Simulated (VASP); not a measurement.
# BPO4 (I-4) in VASP: further runs

Aim: see how the results for BPO4 move with the level of theory and the settings. Levels: PBE, vdW-DF-cx, BLYP+D3. Tasks: single point, relaxation of cell and atoms.

Everything below comes from runs of VASP 6.6.1. Logs are shortened: lines on timing, memory, paths and dates and some standing lists are left out, and cuts for length are marked.

## Step 1: The crystal as given

Symmetry: I-4, No. 82, tetragonal system. The conventional cell has a = 4.332 Å, b = 4.332 Å, c = 6.640 Å, α = 90.00°, β = 90.00°, γ = 90.00°. P (site symmetry -4) is surrounded by 4 O at 1.54 Å. O (site symmetry 1) has 1 B at 1.44 Å and 1 P at 1.54 Å as nearest neighbours. B (site symmetry -4) is surrounded by 4 O at 1.44 Å.

## Step 2: Single point, PBE

Input file INCAR:

```
SYSTEM = BPO4
PREC     = Accurate       ! precision mode
ENCUT    = 520            ! plane-wave cutoff, eV
EDIFF    = 1E-6           ! SCF threshold, eV
ISMEAR   = 0              ! smearing method
SIGMA    = 0.1            ! smearing width, eV
LREAL    = .FALSE.        ! projectors in reciprocal space
LASPH    = .TRUE.         ! aspherical terms in the spheres
NELM     = 80             ! most SCF steps
ALGO     = Fast           ! electronic algorithm
ISIF     = 2              ! what is computed and relaxed
LWAVE    = .FALSE.        ! write WAVECAR
LCHARG   = .FALSE.        ! write CHGCAR
GGA      = PE             ! functional
NBANDS   = 25             ! bands
```

Input file KPOINTS:

```
Automatic mesh
0
G
  9 9 9
  0 0 0
```

Input file POSCAR:

```
BPO4
1.0
   -2.1660000000      2.1660000000      3.3200000000
    2.1660000000     -2.1660000000      3.3200000000
    2.1660000000      2.1660000000     -3.3200000000
P O B
1 4 1
Direct
    0.0000000000      0.0000000000      0.0000000000
    0.0070000000      0.6090000000      0.8780000000
    0.8710000000      0.9930000000      0.6020000000
    0.7310000000      0.1290000000      0.1220000000
    0.3910000000      0.2690000000      0.3980000000
    0.7500000000      0.2500000000      0.5000000000
```

Potentials or basis: VASP PAW PBE potentials, release 64 (P, O, B).

Run with:

```console
$ cat potpaw_PBE.64/P/POTCAR potpaw_PBE.64/O/POTCAR potpaw_PBE.64/B/POTCAR > POTCAR
$ mpirun -np 1 vasp_std > vasp.out
```

OUTCAR:

```text
SYSTEM = BPO4
   PREC = Accurate
   ENCUT = 520
   EDIFF = 1E-6
   ISMEAR = 0
   LREAL = .FALSE.
   LASPH = .TRUE.
   NELM = 80
   ISIF = 2
   GGA = PE

 ion  position               nearest neighbor table
   1  0.000  0.000  0.000-   2 1.54   4 1.54   5 1.54   3 1.54
   2  0.007  0.609  0.878-   6 1.44   1 1.54
   3  0.871  0.993  0.602-   6 1.44   1 1.54
   4  0.731  0.129  0.122-   6 1.44   1 1.54
   5  0.391  0.269  0.398-   6 1.44   1 1.54
   6  0.750  0.250  0.500-   3 1.44   2 1.44   4 1.44   5 1.44

  LATTYP: Found a body centered tetragonal cell.
 ALAT       =     4.3320000000
 C/A-ratio  =     1.5327793167

  Lattice vectors:

 A1 = (  -2.1660000000,   2.1660000000,   3.3200000000)
 A2 = (   2.1660000000,  -2.1660000000,   3.3200000000)
 A3 = (   2.1660000000,   2.1660000000,  -3.3200000000)

Analysis of symmetry for initial positions (statically):
=====================================================================
 Subroutine PRICEL returns:
 Original cell was already a primitive cell.

 Routine SETGRP: Setting up the symmetry group for a
 body centered tetragonal supercell.

 Subroutine GETGRP returns: Found  4 space group operations
 (whereof  4 operations were pure point group operations)
 out of a pool of 16 trial point group operations.

The static configuration has the point symmetry S_4 .

Analysis of symmetry for dynamics (positions and initial velocities):
=====================================================================
 Subroutine PRICEL returns:
 Original cell was already a primitive cell.

 Routine SETGRP: Setting up the symmetry group for a
 body centered tetragonal supercell.

 Subroutine GETGRP returns: Found  4 space group operations
 (whereof  4 operations were pure point group operations)
 out of a pool of 16 trial point group operations.

The dynamic configuration has the point symmetry S_4 .

 Subroutine INISYM returns: Found  4 space group operations
 (whereof  4 operations are pure point group operations),
 and found     1 'primitive' translations

----------------------------------------------------------------------------------------

                                     Primitive cell

  volume of cell :      62.3039

  direct lattice vectors                    reciprocal lattice vectors
    -2.166000000  2.166000000  3.320000000     0.000000000  0.230840259  0.150602410
     2.166000000 -2.166000000  3.320000000     0.230840259  0.000000000  0.150602410
     2.166000000  2.166000000 -3.320000000     0.230840259  0.230840259  0.000000000

  length of vectors
     4.517246064  4.517246064  4.517246064     0.275623495  0.275623495  0.326457424

  position of ions in fractional coordinates (direct lattice)
     0.000000000  0.000000000  0.000000000
     0.007000000  0.609000000  0.878000000
     0.871000000  0.993000000  0.602000000
     0.731000000  0.129000000  0.122000000
     0.391000000  0.269000000  0.398000000
     0.750000000  0.250000000  0.500000000

  ion indices of the primitive-cell ions
   primitive index   ion index
                 1           1
                 2           2
                 3           3
                 4           4
                 5           5
                 6           6

----------------------------------------------------------------------------------------

 KPOINTS: Automatic mesh

Automatic generation of k-mesh.
 Grid dimensions read from file:
 generate k-points for:    9    9    9

 Generating k-lattice:

  Cartesian coordinates                     Fractional coordinates (reciprocal lattice)
     0.000000000  0.025648918  0.016733601     0.111111111 -0.000000000  0.000000000
     0.025648918  0.000000000  0.016733601    -0.000000000  0.111111111  0.000000000
     0.025648918  0.025648918  0.000000000     0.000000000  0.000000000  0.111111111

  Length of vectors
     0.030624833  0.030624833  0.036273047

  Shift w.r.t. Gamma in fractional coordinates (k-lattice)
     0.000000000  0.000000000  0.000000000

 Subroutine IBZKPT returns following result:
 ===========================================

 Found    105 irreducible k-points:

 Following reciprocal coordinates:
            Coordinates               Weight
  0.000000  0.000000  0.000000      1.000000
  0.111111  0.000000 -0.000000      8.000000
  0.222222 -0.000000  0.000000      8.000000
  0.333333  0.000000  0.000000      8.000000
  0.444444 -0.000000  0.000000      8.000000
  0.111111  0.111111 -0.000000      8.000000
[... 16 lines left out ...]
  0.444444  0.222222  0.000000      8.000000
 -0.222222 -0.444444 -0.000000      8.000000
 [... further k-points ...]
   k-points           NKPTS =    105   k-points in BZ     NKDIM =    105   number of bands    NBANDS=     25
   number of dos      NEDOS =    301   number of ions     NIONS =      6
   total plane-waves  NPLWV =  46656
   dimension x,y,z NGX =    36 NGY =   36 NGZ =   36
   dimension x,y,z NGXF=    72 NGYF=   72 NGZF=   72
   ions per type =               1   4   1
   NGX,Y,Z   is equivalent  to a cutoff of  13.25, 13.25, 13.25 a.u.
   NGXF,Y,Z  is equivalent  to a cutoff of  26.50, 26.50, 26.50 a.u.
 SYSTEM =  BPO4
   PREC   = accura    normal or accurate (medium, high low for compatibility)
   ISTART =      0    job   : 0-new  1-cont  2-samecut
   ICHARG =      2    charge: 1-file 2-atom 10-const
   ISPIN  =      1    spin polarized calculation?
   LNONCOLLINEAR =      F non collinear calculations
   LSORBIT =      F    spin-orbit coupling
   LASPH  =      T    aspherical Exc in radial PAW
   ENCUT  =  520.0 eV  38.22 Ry    6.18 a.u.   8.40  8.40  8.40*2*pi/ulx,y,z
   NELM   =     80;   NELMIN=  2; NELMDL= -5     # of ELM steps
   EDIFF  = 0.1E-05   stopping-criterion for ELM
   LREAL  =      F    real-space projection
   EDIFFG = 0.1E-04   stopping-criterion for IOM
   NSW    =      0    number of steps for IOM
   IBRION =     -1    ionic relax: 0-MD 1-quasi-New 2-CG
   NFREE  =      0    steps in history (QN), initial steepest desc. (CG)
   ISIF   =      2    stress and relaxation
   ISYM   =      2    0-nonsym 1-usesym 2-fastsym
   POTIM  = 0.5000    time-step for ionic-motion
   TEBEG  =    0.0;   TEEND  =   0.0 temperature during run
   PSTRESS=    0.0 pullay stress
   NELECT =      32.0000    total number of electrons
   NUPDOWN=      -1.0000    fix difference up-down
   EMIN   =  10.00;   EMAX   =-10.00  energy-range for DOS
   EFERMI =   0.00;   METHOD = LEGACY
   ISMEAR =     0;   SIGMA  =   0.10  broadening in eV -4-tet -1-fermi 0-gaus
   EFERMI_NEDOS =   21; number of points for ismear=-14 and -15
   IALGO  =     68    algorithm
   IMIX   =      4    mixing-type and parameters
     AMIX     =   0.40;   BMIX     =  1.00
     AMIX_MAG =   1.60;   BMIX_MAG =  1.00
  volume/ion in A,a.u.               =      10.38        70.07
  Fermi-wavevector in a.u.,A,eV,Ry     =   1.311052  2.477529 23.386465  1.718857
  Thomas-Fermi vector in A             =   2.441540
   LORBIT       =      0    0 simple, 1 ext, 2 COOP (PROOUT), +10 PAW based schemes
   GGA     = PE    functional components
   LHFCALC =     F    Hartree Fock is set to
   AEXX    =    0.0000 exact exchange contribution
   IVDW    =     0    specifies the selected vdW correction
   LEPSILON=     F    determine dielectric tensor
   LRPA    =     F    only Hartree local field effects (RPA)
 non-spin polarized calculation
 RMM-DIIS sequential band-by-band and
 Gauss-broadening in eV      SIGMA  =   0.10
  energy-cutoff  :      520.00
  volume of cell :       62.30
 maximum number of plane-waves:      1700
 NGX is ok and might be reduce to    36
   NGX = 17   NGY = 17   NGZ = 17

 number of electron      31.9999993 magnetization

 Free energy of the ion-electron system (eV)
  ---------------------------------------------------
  ext. energy  EPLUGINS =         0.00000000
  ---------------------------------------------------
  free energy    TOTEN  =       -45.61273009 eV

  energy without entropy =      -45.61273009  energy(sigma->0) =      -45.61273009

 E-fermi :   1.2758     XC(G=0):  -9.7576

 val. band max:        0.8576424867   @ k =  -0.4444  -0.4444   0.4444
 cond. band min:       8.3390205885   @ k =   0.0000   0.0000   0.0000
 fundamental gap:      7.4813781018
 Fermi energy:         1.2757933992

 k-point     1 :       0.0000    0.0000    0.0000
  band No.  band energies     occupation
      1     -20.4069      2.00000
      2     -17.0199      2.00000
      3     -17.0199      2.00000
      4     -16.8239      2.00000
      5     -10.1551      2.00000
      6      -6.3271      2.00000
[... 17 lines left out ...]
     24      15.7629      0.00000
     25      16.2615      0.00000

 k-point     2 :       0.1111    0.0000   -0.0000
  band No.  band energies     occupation
      1     -20.3512      2.00000
      2     -17.1094      2.00000
      3     -17.0288      2.00000
      4     -16.8619      2.00000
      5     -10.0236      2.00000
      6      -6.3295      2.00000
[... 17 lines left out ...]
     24      15.7597      0.00000
     25      16.5445      0.00000

 k-point     3 :       0.2222   -0.0000    0.0000
  band No.  band energies     occupation
      1     -20.1935      2.00000
      2     -17.3973      2.00000
      3     -17.0483      2.00000
      4     -16.9071      2.00000
      5      -9.6881      2.00000
      6      -6.3616      2.00000
[... 17 lines left out ...]
     24      15.7675      0.00000
     25      16.6208      0.00000

 k-point     4 :       0.3333    0.0000    0.0000
  band No.  band energies     occupation
      1     -19.9715      2.00000
      2     -17.7749      2.00000
      3     -17.0652      2.00000
      4     -16.9424      2.00000
      5      -9.2966      2.00000
      6      -6.4080      2.00000
[... 17 lines left out ...]
     24      15.6606      0.00000
     25      16.7680      0.00000
[... 477 lines left out ...]
 k-point    22 :      -0.2222   -0.3333    0.0000
  band No.  band energies     occupation
      1     -19.6637      2.00000
      2     -18.1751      2.00000
      3     -17.1172      2.00000
      4     -17.0063      2.00000
      5      -8.7498      2.00000
      6      -6.8000      2.00000
[... 17 lines left out ...]
     24      15.6907      0.00000
     25      16.8789      0.00000

 k-point    23 :       0.4444    0.2222    0.0000
  band No.  band energies     occupation
      1     -19.5716      2.00000
      2     -18.2951      2.00000
      3     -17.1214      2.00000
      4     -17.0079      2.00000
      5      -8.6432      2.00000
      6      -6.9567      2.00000
[... 17 lines left out ...]
     24      15.5526      0.00000
     25      16.1808      0.00000

 k-point    24 :      -0.2222   -0.4444   -0.0000
  band No.  band energies     occupation
      1     -19.5716      2.00000
      2     -18.2957      2.00000
      3     -17.1107      2.00000
      4     -17.0181      2.00000
      5      -8.6417      2.00000
      6      -6.9527      2.00000
[... 17 lines left out ...]
     24      15.3500      0.00000
     25      16.3998      0.00000

 [... further k-points ...]
[... 5 lines left out ...]
  --------------------------------------------------------------------------------------
  -------------------------------------------------------------------------------------
  Total        3.0807310      3.0807310      2.8041181     -0.0000000      0.0000000      0.0000000
  in kB       79.2226526     79.2226526     72.1094030     -0.0000001      0.0000000      0.0000000
  external PRESSURE =      76.8515694 kB  Pullay stress =       0.0000000 kB

 VOLUME and BASIS-vectors are now :
 -----------------------------------------------------------------------------
  energy-cutoff  :      520.00
  volume of cell :       62.30
      direct lattice vectors                 reciprocal lattice vectors
    -2.166000000  2.166000000  3.320000000     0.000000000  0.230840259  0.150602410
     2.166000000 -2.166000000  3.320000000     0.230840259  0.000000000  0.150602410
     2.166000000  2.166000000 -3.320000000     0.230840259  0.230840259  0.000000000

 POSITION                                       TOTAL-FORCE (eV/Angst)
 -----------------------------------------------------------------------------------
      0.00000      0.00000      0.00000        -0.000000      0.000000     -0.000000
      3.20568      0.59782     -0.86984         0.898196      0.430134      1.017815
      1.56818      1.03968      4.18984        -0.430134      0.898196     -1.017815
     -1.03968      1.56818      2.45016        -0.898196     -0.430134      1.017815
      0.59782      1.12632      0.86984         0.430134     -0.898196     -1.017815
      0.00000      2.16600      1.66000        -0.000000      0.000000     -0.000000
 -----------------------------------------------------------------------------------
    total drift:                               -0.000001     -0.000001     -0.000001

  FREE ENERGIE OF THE ION-ELECTRON SYSTEM (eV)
  ---------------------------------------------------
  free  energy   TOTEN  =       -45.6127300871 eV

  energy  without entropy=      -45.6127300871  energy(sigma->0) =      -45.61273009
```

Wall time 4.1 min (1 thread of AMD EPYC 7R13 (Zen 3), shared host); peak memory 0.26 GiB.

What came out:

- Free energy: -45.6127 eV
- Pressure: 7.7 GPa
- Largest force: 1.424 eV/Å
- Band gap on the k mesh: 7.48 eV, indirect (least direct gap 7.68 eV)

Forces on the atoms (eV/Å):
```
P    0.000  0.000  0.000
O    0.898  0.430  1.018
O   -0.430  0.898 -1.018
O   -0.898 -0.430  1.018
O    0.430 -0.898 -1.018
B    0.000  0.000  0.000
```

Stress tensor (GPa, compression positive):
```
7.92 0.00 0.00
0.00 7.92 0.00
0.00 0.00 7.21
```

Levels at points of the mesh, in eV from the valence-band top:
```
           k point  band 12  band 13  band 14  band 15  band 16  band 17  band 18  band 19  band 20  band 21
(0.00, 0.00, 0.00)    -1.22    -1.22    -1.05    -0.20    -0.20     7.48     8.48    10.54    10.54    11.91
```

Caveat: an odd mesh through Γ misses points on the zone boundary, where band edges often lie; forces of over 1 eV/Å show positions far from the minimum, so gaps and moduli don't describe the material at rest.

## Step 3: Single point, PBE

Input file run.py:

```python
from ase.calculators.vasp import Vasp
from ase.dft.bandgap import bandgap
from ase.io import read

atoms = read('POSCAR')
calc = Vasp(
    directory='calc',
    xc='pbe',
    pp='PBE',
    setups='recommended',
    prec='Accurate',
    encut=520,
    ediff=1e-06,
    ismear=0,
    sigma=0.1,
    lreal=False,
    lasph=True,
    nelm=100,
    algo='Fast',
    isif=2,
    lwave=False,
    lcharg=True,
    lelf=True,
    lvhar=True,
    kpts=[9, 9, 9],
    gamma=True,
)
atoms.calc = calc

print('energy (eV):', atoms.get_potential_energy())
print('free energy (eV):', atoms.get_potential_energy(force_consistent=True))
print('forces (eV/A):')
print(atoms.get_forces())
print('stress (eV/A^3, Voigt):', atoms.get_stress())
print('Fermi level (eV):', calc.get_fermi_level())
gap, top, bottom = bandgap(calc)
print('band gap (eV):', gap, 'from (spin, k, band)', top, 'to', bottom)
```

POSCAR is that of step 2.

Potentials or basis: VASP PAW PBE potentials, release 64 (P, O, B).

Run with:

```console
$ python run.py
```

It took 3.6 min on 1 thread of AMD EPYC 7R13 (Zen 3), shared host; peak memory 0.25 GiB.

The run converged. Its results:

```yaml
Free_energy: -45.6127 eV
Pressure: 7.7 GPa
Largest_force: 1.425 eV/Å
Band_gap_on_the_k_mesh: 7.48 eV, indirect (least direct gap 7.68 eV)
```

Forces on the atoms (eV/Å):
```
P    0.000  0.000  0.000
O    0.899  0.429  1.019
O   -0.429  0.899 -1.019
O   -0.899 -0.429  1.019
O    0.429 -0.899 -1.019
B    0.000  0.000  0.000
```

Stress tensor (GPa, compression positive):
```
7.98 0.00 0.00
0.00 7.98 0.00
0.00 0.00 7.27
```

Levels at points of the mesh, in eV from the valence-band top:
```csv
k point,band 14,band 15,band 16,band 17,band 18,band 19
"(0.00, 0.00, 0.00)",-1.05,-0.20,-0.20,7.48,8.48,10.54
```

Caveat: an odd mesh through Γ misses points on the zone boundary, where band edges often lie; forces of over 1 eV/Å show positions far from the minimum, so gaps and moduli don't describe the material at rest. Expect the measured gap to be larger: semilocal functionals such as PBE lack the derivative discontinuity.

## Step 4: Single point, vdW-DF-cx (atoms moved at random, drawn with an rms of 0.02 Å)

Input file INCAR:

```
SYSTEM = BPO4
PREC = Accurate ; ENCUT = 400
EDIFF = 1E-7 ; ISMEAR = -5
SIGMA = 0.05 ; LREAL = .FALSE.
LASPH = .TRUE. ; NELM = 60
ALGO = Fast ; ISIF = 2
LWAVE = .FALSE. ; LCHARG = .FALSE.
GGA = CX ; LUSE_VDW = .TRUE.
AGGAC = 0.0
```

Input file KPOINTS:

```
regular mesh
0
G
  9 9 9
  0 0 0
```

Input file POSCAR:

```
BPO4
4.5172
   -0.479500575578      0.479500575578      0.734968564598
    0.479500575578     -0.479500575578      0.734968564598
    0.479500575578      0.479500575578     -0.734968564598
P O B
1 4 1
Direct
   -0.0033860000     -0.0011130000     -0.0064160000
    0.0021950000      0.6023260000      0.8712810000
    0.8700010000      0.9903680000      0.5967840000
    0.7324390000      0.1280450000      0.1204370000
    0.3912010000      0.2665000000      0.3972920000
    0.7556160000      0.2438930000      0.4998570000
```

Potentials or basis: VASP PAW PBE potentials, release 64 (P, O_s, B_s).

Run with:

```console
$ cat potpaw_PBE.64/P/POTCAR potpaw_PBE.64/O_s/POTCAR potpaw_PBE.64/B_s/POTCAR > POTCAR
$ mpirun -np 1 vasp_std > vasp.out
```

It took 9 min on 1 thread of Intel Xeon 6975P-C (Granite Rapids), shared host; peak memory 0.56 GiB.

The run converged. Its results:

| Property | Result |
| --- | --- |
| Free energy | -37.0153 eV |
| Pressure | 7.1 GPa |
| Largest force | 2.569 eV/Å |
| Band gap on the k mesh | 7.37 eV, indirect (least direct gap 7.60 eV) |

Forces on the atoms (eV/Å):
```
P   -0.419  1.205 -0.356
O    1.755  0.557  1.791
O   -0.953  1.372 -1.391
O   -0.903 -0.742  0.937
O    0.081 -1.107 -1.100
B    0.439 -1.285  0.118
```

Stress tensor (GPa, compression positive):
```
 6.80  0.36 -0.78
 0.36  7.82 -1.58
-0.78 -1.58  6.63
```

Levels at points of the mesh, in eV from the valence-band top:
```csv
k point,band 13,band 14,band 15,band 16,band 17,band 18,band 19,band 20
"(0.00, 0.00, 0.00)",-1.27,-1.13,-0.26,-0.23,7.37,8.33,10.34,10.46
```

Caveat: the PAW data sets were made with another functional, which shifts forces and pressure a little; an odd mesh through Γ misses points on the zone boundary, where band edges often lie.

(Continued in part 2 of 2.)
